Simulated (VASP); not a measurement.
# Al16HNO23 (a cell with a defect) in VASP: a series of runs, part 2 of 3

VASP 6.6.1.

## Step 4: Single point, r2SCAN

POSCAR reads:

```
Al16HNO23
1.0
    2.4039417622      1.3879164235      4.3742070937
   -4.8078835245      2.7758328471      8.7484141875
    0.0000000000     -5.5516656942      8.7484141875
Al O N H
16 23 1 1
Direct
    0.6452023479      0.3279700118      0.3250417843
    0.8582534846      0.4287990634      0.4237314010
    0.1490312796      0.0772218193      0.0748789928
    0.3489858012      0.1796263610      0.1778471732
    0.6601009709      0.3253857903      0.8313623424
    0.8511585276      0.4321911489      0.9292158804
    0.1441006578      0.0756576229      0.5754617171
    0.3505952345      0.1767995586      0.6750405406
    0.6419426126      0.8271934290      0.3255870213
    0.8455293661      0.9326672575      0.4251709314
    0.1450385094      0.5787087141      0.0751738125
    0.3488380612      0.6808435393      0.1761341629
    0.6441497386      0.8285052462      0.8251445722
    0.8508943458      0.9292175749      0.9270020365
    0.1392083328      0.5856859211      0.5676572998
    0.3452666649      0.6741497261      0.6809740415
    0.4408438927      0.0313776738      0.3758178230
    0.9417902294      0.1294290070      0.2782228411
    0.0550552355      0.3788258791      0.2231111875
    0.7503434823      0.2253056239      0.0308558407
    0.2534078245      0.2783395666      0.4717321996
    0.5542855179      0.4759698532      0.1267210712
    0.4425008454      0.0325542697      0.8750682130
    0.9451157354      0.1266102591      0.7807341133
    0.0605184471      0.3778049289      0.7233597128
    0.7491689575      0.2224747645      0.5281765840
    0.2509227447      0.2820208999      0.9741831657
    0.4382342080      0.5321066988      0.3736180368
    0.9404523879      0.6296308515      0.2774467099
    0.0521559538      0.8793626817      0.2228259670
    0.7473177755      0.7262882746      0.0289591750
    0.2405675427      0.7843451425      0.4712889330
    0.5538896711      0.9758141731      0.1257827875
    0.4432735109      0.5316731881      0.8791754473
    0.9344291111      0.6308955583      0.7801104251
    0.0539175014      0.8771753463      0.7233805939
    0.7403761894      0.7248297896      0.5287970808
    0.2471296058      0.7823212919      0.9734864764
    0.5530506167      0.9739737062      0.6260971015
    0.5565437088      0.4670661173      0.6290192094
    0.4488965667      0.3798208721      0.6872480959
```

INCAR.step1 reads:

```
PREC     = Accurate       # precision mode
ENCUT    = 520            # plane-wave cutoff, eV
ISMEAR   = -1             # smearing method
SIGMA    = 0.01           # smearing width, eV
LREAL    = Auto         
LASPH    = True           # aspherical terms in the spheres
NELM     = 80             # most SCF steps
NBANDS   = 122            # bands
GGA      = PE             # functional
ALGO     = Normal         # electronic algorithm
EDIFF    = 1E-4           # SCF threshold, eV
LWAVE    = True           # write WAVECAR
LCHARG   = False          # write CHGCAR
```

INCAR.step2 reads:

```
PREC     = Accurate       # precision mode
ENCUT    = 520            # plane-wave cutoff, eV
EDIFF    = 1E-6           # SCF threshold, eV
ISMEAR   = -1             # smearing method
SIGMA    = 0.01           # smearing width, eV
LREAL    = Auto         
LASPH    = True           # aspherical terms in the spheres
NELM     = 80             # most SCF steps
ALGO     = Normal         # electronic algorithm
ISIF     = 2              # what is computed and relaxed
LWAVE    = False          # write WAVECAR
LCHARG   = False          # write CHGCAR
METAGGA  = R2SCAN         # meta-GGA
LMIXTAU  = True         
NBANDS   = 122            # bands
ISTART   = 1
```

KPOINTS reads:

```
Automatic mesh
0
Gamma
  1 1 1
  0.25 0.25 0.25
```

Potentials or basis: VASP PAW PBE potentials, release 64 (Al, O, N, H).

On the command line:

```bash
$ cat potpaw_PBE.64/Al/POTCAR potpaw_PBE.64/O/POTCAR potpaw_PBE.64/N/POTCAR potpaw_PBE.64/H/POTCAR > POTCAR
$ cp INCAR.step1 INCAR
$ mpirun -np 1 vasp_std > vasp.out
$ cp INCAR.step2 INCAR
$ mpirun -np 1 vasp_std > vasp.out
```

OUTCAR:

```text
PREC = Accurate
   ENCUT = 520
   EDIFF = 1E-6
   ISMEAR = -1
   LREAL = Auto
   LASPH = True
   NELM = 80
   ISIF = 2
   METAGGA = R2SCAN
   ISTART = 1

 ion  position               nearest neighbor table
   1  0.645  0.328  0.325-  21 1.87  22 1.87  18 1.88  28 1.97  26 1.98  19 2.00   2 2.68   8 2.81
                             4 2.82  12 2.83   2 3.22   6 3.23  10 3.24
   2  0.858  0.429  0.424-  29 1.87  21 1.87  40 1.90  19 1.96  26 2.03  28 2.04   1 2.68  11 2.79
                             7 2.83  15 2.88   1 3.22   9 3.25   5 3.35
   3  0.149  0.077  0.075-  20 1.87  23 1.88  30 1.88  33 1.97  18 1.99  27 2.00   4 2.67  10 2.81
                            14 2.81   6 2.84  12 3.24   4 3.27   8 3.28
   4  0.349  0.180  0.178-  17 1.87  19 1.87  20 1.89  27 1.97  18 1.98  33 1.99   3 2.67   5 2.79
                             1 2.82   9 2.82   7 3.24  11 3.26   3 3.27
   5  0.660  0.325  0.831-  24 1.89  27 1.91  20 1.92  40 1.93  25 1.95  34 1.98  41 1.99   6 2.63
                             8 2.79   4 2.79  16 2.81  14 3.27   6 3.31   2 3.35
   6  0.851  0.432  0.929-  22 1.85  35 1.86  27 1.88  34 1.99  20 2.01  25 2.02   5 2.63  11 2.82
                             3 2.84  15 2.89   1 3.23  13 3.23   5 3.31
   7  0.144  0.076  0.575-  36 1.87  26 1.87  17 1.87  39 1.99  21 1.99  24 2.01   8 2.66  10 2.81
                            14 2.81   2 2.83   4 3.24   8 3.25  16 3.28
   8  0.351  0.177  0.675-  26 1.88  23 1.88  25 1.90  24 1.96  39 1.97  21 1.97   7 2.66   5 2.79
                            13 2.79   1 2.81   7 3.25   3 3.28  15 3.34
   9  0.642  0.827  0.326-  29 1.87  33 1.87  32 1.87  37 1.97  17 1.99  30 2.00  10 2.68   4 2.82
                            12 2.83  16 2.85   2 3.25  10 3.25  14 3.25
  10  0.846  0.933  0.425-  32 1.86  18 1.87  39 1.87  17 1.97  30 1.98  37 2.03   9 2.68  15 2.78
                             7 2.81   3 2.81   1 3.24   9 3.25  13 3.27
  11  0.145  0.579  0.075-  34 1.86  31 1.87  19 1.88  29 1.97  38 1.99  22 2.00  12 2.67   2 2.79
                            14 2.81   6 2.82  16 3.24  12 3.26   4 3.26
  12  0.349  0.681  0.176-  28 1.86  31 1.87  30 1.87  38 1.98  22 1.99  29 1.99  11 2.67  13 2.81
                             1 2.83   9 2.83  15 3.20   3 3.24  11 3.26
  13  0.644  0.829  0.825-  35 1.86  38 1.87  39 1.87  36 1.98  23 1.99  31 1.99  14 2.68   8 2.79
                            12 2.81  16 2.81   6 3.23  14 3.24  10 3.27
  14  0.851  0.929  0.927-  24 1.87  38 1.87  33 1.88  31 1.98  36 1.99  23 1.99  13 2.68  11 2.81
                             3 2.81   7 2.81  13 3.24   9 3.25   5 3.27
[... 259 lines left out ...]

 number of electron     191.9999999 magnetization

 Free energy of the ion-electron system (eV)
  ---------------------------------------------------
  ext. energy  EPLUGINS =         0.00000000
  ---------------------------------------------------
  free energy    TOTEN  =      -387.51795711 eV

  energy without entropy =     -387.51795711  energy(sigma->0) =     -387.51795711

 E-fermi :   6.0598     XC(G=0): -12.1137

 val. band max:        5.7953639546   @ k =   0.2500   0.2500   0.2500
 cond. band min:      13.1122164057   @ k =   0.2500   0.2500   0.2500
 fundamental gap:      7.3168524511
 Fermi energy:         6.0597813122

 k-point     1 :       0.2500    0.2500    0.2500
  band No.  band energies     occupation
      1     -14.3191      2.00000
      2     -13.3749      2.00000
      3     -13.3337      2.00000
      4     -13.3195      2.00000
      5     -13.2829      2.00000
      6     -13.2051      2.00000
[... 100 lines left out ...]
    107      16.2371      0.00000
    108      16.4462      0.00000
 [bands above 108 left out]

------------------------ aborting loop because EDIFF is reached ----------------------------------------

  FORCE on cell =-STRESS in cart. coord.  units (eV):
  Direction    XX          YY          ZZ          XY          YZ          ZX
  --------------------------------------------------------------------------------------
  -------------------------------------------------------------------------------------
  Total      -12.2241924    -13.2689897    -10.1489785     -0.0999421     -2.3959003      1.5269470
  in kB      -55.9155908    -60.6946762    -46.4232002     -0.4571525    -10.9592662      6.9845223
  external PRESSURE =     -54.3444891 kB  Pullay stress =       0.0000000 kB

 VOLUME and BASIS-vectors are now :
 -----------------------------------------------------------------------------
  energy-cutoff  :      520.00
  volume of cell :      350.27
      direct lattice vectors                 reciprocal lattice vectors
     2.403941762  1.387916424  4.374207094     0.207991728  0.120084080  0.076204287
    -4.807883525  2.775832847  8.748414187    -0.103995864  0.060042040  0.038102144
     0.000000000 -5.551665694  8.748414187    -0.000000000 -0.120084080  0.038102144

 POSITION                                       TOTAL-FORCE (eV/Angst)
 -----------------------------------------------------------------------------------
     -0.02581      0.00135      8.53507         0.001542     -0.003583      0.039707
      0.00158      0.02904     11.21247         0.029600      0.032509     -0.057528
     -0.01301      0.00549      1.98253        -0.010147     -0.007705      0.045820
     -0.02468     -0.00437      4.65386         0.000067      0.001316     -0.041562
      0.02243     -2.79606     13.00713         0.010276     -0.014527      0.036866
     -0.03179     -2.77767     15.63330        -0.016111     -0.006488     -0.039537
[... 33 lines left out ...]
     -0.90770     -1.42317     12.02345        -0.003544     -0.190549     -0.179796
     -0.74701     -2.13802     11.29873        -0.038568      0.214295      0.218654
 -----------------------------------------------------------------------------------
    total drift:                               -0.005672      0.008349      0.024484

  FREE ENERGIE OF THE ION-ELECTRON SYSTEM (eV)
  ---------------------------------------------------
  free  energy   TOTEN  =      -387.5179571069 eV

  energy  without entropy=     -387.5179571069  energy(sigma->0) =     -387.51795711
```

OUTCAR.step1:

```text
PREC = Accurate
   ENCUT = 520
   ISMEAR = -1
   LREAL = Auto
   LASPH = True
[... 447 lines left out ...]
      0.02243     -2.79606     13.00713        -0.005712      0.002990     -0.011336
     -0.03179     -2.77767     15.63330        -0.001248     -0.001476      0.011288
[... 33 lines left out ...]
     -0.90770     -1.42317     12.02345        -0.013752      0.006222      0.013824
     -0.74701     -2.13802     11.29873         0.003540     -0.016489     -0.029179
 -----------------------------------------------------------------------------------
    total drift:                               -0.005591      0.006699      0.021550

  FREE ENERGIE OF THE ION-ELECTRON SYSTEM (eV)
  ---------------------------------------------------
  free  energy   TOTEN  =      -302.1089564783 eV

  energy  without entropy=     -302.1089564783  energy(sigma->0) =     -302.10895648
```

OSZICAR.step1:

```text
N       E                     dE             d eps       ncg     rms          rms(c)
DAV:   1     0.103966301918E+04    0.10397E+04   -0.10201E+05   244   0.150E+03
DAV:   2    -0.266317317180E+03   -0.13060E+04   -0.12608E+04   302   0.324E+02
DAV:   3    -0.333946560038E+03   -0.67629E+02   -0.67350E+02   288   0.789E+01
DAV:   4    -0.334701521590E+03   -0.75496E+00   -0.75317E+00   288   0.913E+00
DAV:   5    -0.334714128049E+03   -0.12606E-01   -0.12596E-01   280   0.113E+00    0.351E+01
DAV:   6    -0.301913878305E+03    0.32800E+02   -0.14108E+02   280   0.325E+01    0.121E+01
DAV:   7    -0.302029806333E+03   -0.11593E+00   -0.34966E+00   288   0.541E+00    0.679E+00
DAV:   8    -0.302075093738E+03   -0.45287E-01   -0.27269E-01   288   0.219E+00    0.199E+00
DAV:   9    -0.302105041515E+03   -0.29948E-01   -0.74621E-02   288   0.996E-01    0.550E-01
DAV:  10    -0.302109014456E+03   -0.39729E-02   -0.13780E-02   288   0.417E-01    0.260E-01
DAV:  11    -0.302108750594E+03    0.26386E-03   -0.36739E-03   288   0.248E-01    0.120E-01
DAV:  12    -0.302108961113E+03   -0.21052E-03   -0.83586E-04   280   0.922E-02    0.240E-02
DAV:  13    -0.302108956478E+03    0.46343E-05   -0.50749E-05   152   0.312E-02
   1 F= -.30210896E+03 E0= -.30210896E+03  d E =-.995504E-11
```

Run time: 7.3 min. Hardware: 1 thread of Intel Xeon Platinum 8488C (Sapphire Rapids), shared host; peak memory 0.63 GiB.

What came out:

```
Free energy            : -387.5180 eV
Pressure               : -5.4 GPa
Largest force          : 0.309 eV/Å
Band gap on the k mesh : 7.32 eV
```

Forces on the atoms (eV/Å):
```
Al   0.002 -0.004  0.040
Al   0.030  0.033 -0.058
Al  -0.010 -0.008  0.046
Al   0.000  0.001 -0.042
Al   0.010 -0.015  0.037
Al  -0.016 -0.006 -0.040
Al   0.012  0.011  0.033
Al   0.008 -0.006 -0.059
Al  -0.002 -0.010  0.043
Al   0.000  0.001 -0.037
Al   0.002 -0.001  0.045
Al   0.006  0.002 -0.049
Al   0.011  0.004  0.030
Al   0.005  0.002 -0.032
Al   0.004  0.000  0.029
Al  -0.030  0.008 -0.005
O    0.029 -0.001  0.007
O    0.015  0.022  0.004
O   -0.019 -0.032  0.010
O   -0.016  0.044 -0.022
O    0.008 -0.023  0.002
O   -0.024  0.009  0.001
O    0.034  0.001 -0.008
O    0.027  0.025  0.012
O   -0.024 -0.064 -0.038
O   -0.013  0.023 -0.006
O    0.014 -0.044  0.012
O    0.012  0.005 -0.012
O    0.019  0.030  0.001
O   -0.008 -0.019  0.005
O   -0.017  0.026  0.000
O    0.003 -0.019 -0.035
O   -0.030 -0.003 -0.007
O    0.030 -0.019  0.001
O    0.024  0.012  0.027
O   -0.028 -0.030  0.002
O    0.003  0.040  0.006
O    0.015 -0.024  0.003
O   -0.042  0.004  0.013
N   -0.004 -0.191 -0.180
H   -0.039  0.214  0.219
```

Caveat: the k points lie up to 1.22 Å⁻¹ apart; the PAW data sets were made with another functional, which shifts forces and pressure a little.

## Step 5: Single point, PBE, collinear spin

INCAR reads:

```
SYSTEM = Al16HNO23
PREC     = Accurate       ! precision mode
ENCUT    = 520            ! plane-wave cutoff, eV
EDIFF    = 1E-6           ! SCF threshold, eV
ISMEAR   = 0              ! smearing method
SIGMA    = 0.01           ! smearing width, eV
LREAL    = Auto         
LASPH    = .True.         ! aspherical terms in the spheres
NELM     = 150            ! most SCF steps
ALGO     = Normal         ! electronic algorithm
ISIF     = 2              ! what is computed and relaxed
LWAVE    = .False.        ! write WAVECAR
LCHARG   = .False.        ! write CHGCAR
ISPIN    = 2              ! spin polarisation
MAGMOM   = 0.01 0.01 0.01 0.01 0.01 0.01 0.01 0.01 0.01 0.01 0.01 0.01 0.01 0.01 0.01 0.01 0.02 0.01 0.02 0.02 0.01 0.01 0.02 0.02 0.02 0.01 0.01 0.01 0.01 0.02 0.01 0.01 0.02 0.01 0.01 0.02 0.01 0.01 0.01 0.01 0 ! initial moments
LORBIT   = 11             ! projections on sites
NUPDOWN  = 1.0            ! fixed moment
GGA      = PE             ! functional
NELECT   = 193.0        
NBANDS   = 126            ! bands
```

KPOINTS is that of step 4.

POSCAR reads:

```
Al16HNO23
1.0
    2.4039417600      1.3879164200      4.3742070900
   -4.8078835200      2.7758328500      8.7484141900
    0.0000000000     -5.5516656900      8.7484141900
Al O N H
16 23 1 1
Direct
    0.6456417374      0.3272973688      0.3246836263
    0.8589158757      0.4283820154      0.4235245709
    0.1497519869      0.0764981663      0.0745928437
    0.3500840214      0.1792630112      0.1778443874
    0.6610574025      0.3249104229      0.8311899607
    0.8526069759      0.4318688680      0.9293346974
    0.1446847322      0.0750519748      0.5751705458
    0.3518906939      0.1764641135      0.6749911310
    0.6420822822      0.8265273013      0.3253568882
    0.8463858442      0.9319913075      0.4251386642
    0.1453446545      0.5780660585      0.0747236152
    0.3496061537      0.6804198935      0.1763299908
    0.6448234588      0.8279759649      0.8249531794
    0.8517934727      0.9291335148      0.9268377759
    0.1391363987      0.5849626112      0.5674838686
    0.3458253673      0.6737623487      0.6809714205
    0.4415737782      0.0306097794      0.3758139608
    0.9424663670      0.1287762368      0.2780050826
    0.0550555903      0.3784804951      0.2229423708
    0.7515169782      0.2252233108      0.0304670142
    0.2536171353      0.2779947051      0.4716855491
    0.5539176645      0.4758326515      0.1267082127
    0.4438117103      0.0317111636      0.8748984725
    0.9462052710      0.1264086706      0.7803824999
    0.0596975738      0.3780403373      0.7226070720
    0.7501971437      0.2224745298      0.5273505387
    0.2525048966      0.2815400654      0.9739637365
    0.4397603373      0.5314276110      0.3736658448
    0.9416683816      0.6288788789      0.2775029024
    0.0522859147      0.8787642491      0.2229374045
    0.7478576362      0.7258721330      0.0287143987
    0.2410635673      0.7833183896      0.4715692804
    0.5543505157      0.9754229346      0.1256556679
    0.4448008191      0.5311377249      0.8786902585
    0.9358780907      0.6304452760      0.7796311251
    0.0546217760      0.8766331463      0.7234507198
    0.7404079796      0.7242999377      0.5286426398
    0.2479823261      0.7814967905      0.9733846438
    0.5538472254      0.9735629873      0.6259075678
    0.5567557747      0.4662123045      0.6291363903
    0.4496386103      0.3782927543      0.6877722198
```

On the command line:

```bash
$ cat potpaw_PBE.64/Al/POTCAR potpaw_PBE.64/O/POTCAR potpaw_PBE.64/N/POTCAR potpaw_PBE.64/H/POTCAR > POTCAR
$ mpirun -np 1 vasp_std > vasp.out
```

Wall time 5.9 min (1 thread of Intel Xeon Platinum 8488C (Sapphire Rapids), shared host); peak memory 0.76 GiB.

It converged, with:

```yaml
Free_energy: -289.5485 eV
Largest_force: 0.030 eV/Å
Net_moment: 1.00 μB per cell
Valence_electrons_inside_the_program's_atomic_spheres: Al 0.71, 0.73, 0.72 (each value once); O 5.19, 5.18, 5.17 (each value once); N 3.97; H 0.73
```

Forces in eV/Å, atoms in the order of the input:
```
Al  -0.004  0.003 -0.005
Al  -0.008 -0.019  0.019
Al  -0.006  0.003 -0.004
Al   0.005  0.003  0.009
Al  -0.012  0.014 -0.015
Al  -0.005 -0.007  0.004
Al  -0.004  0.000 -0.008
Al   0.009 -0.003  0.003
Al  -0.001 -0.004 -0.005
Al  -0.006  0.002  0.003
Al   0.001  0.000 -0.003
Al   0.005  0.004  0.003
Al   0.000 -0.003 -0.007
Al   0.002  0.001  0.004
Al   0.009 -0.003  0.012
Al   0.018  0.007 -0.008
O   -0.004 -0.002  0.004
O   -0.005  0.000  0.007
O    0.003  0.005  0.002
O    0.002 -0.006  0.004
O    0.002  0.002 -0.001
O    0.000 -0.001  0.001
O    0.000 -0.003 -0.001
O   -0.002  0.002  0.002
O   -0.018 -0.003 -0.005
O    0.004  0.000 -0.002
O   -0.006  0.003 -0.005
O   -0.001  0.000 -0.001
O   -0.003  0.000  0.001
O    0.004  0.000  0.000
O    0.001  0.001  0.000
O    0.004  0.003  0.001
O    0.003 -0.004  0.001
O   -0.007 -0.006 -0.001
O    0.005 -0.002 -0.001
O    0.002  0.000 -0.001
O   -0.001 -0.008 -0.004
O   -0.001  0.004 -0.001
O    0.002  0.002  0.001
N   -0.018  0.023 -0.002
H    0.029 -0.006 -0.003
```

Caveat: the k points lie up to 1.22 Å⁻¹ apart; the cell carries a net charge on a neutralising background, which shifts energy and pressure; the cell is charged against a uniform background, so pressure and absolute levels hang on convention; the total moment is fixed, so each spin has its own Fermi level.

(Continued in part 3 of 3.)
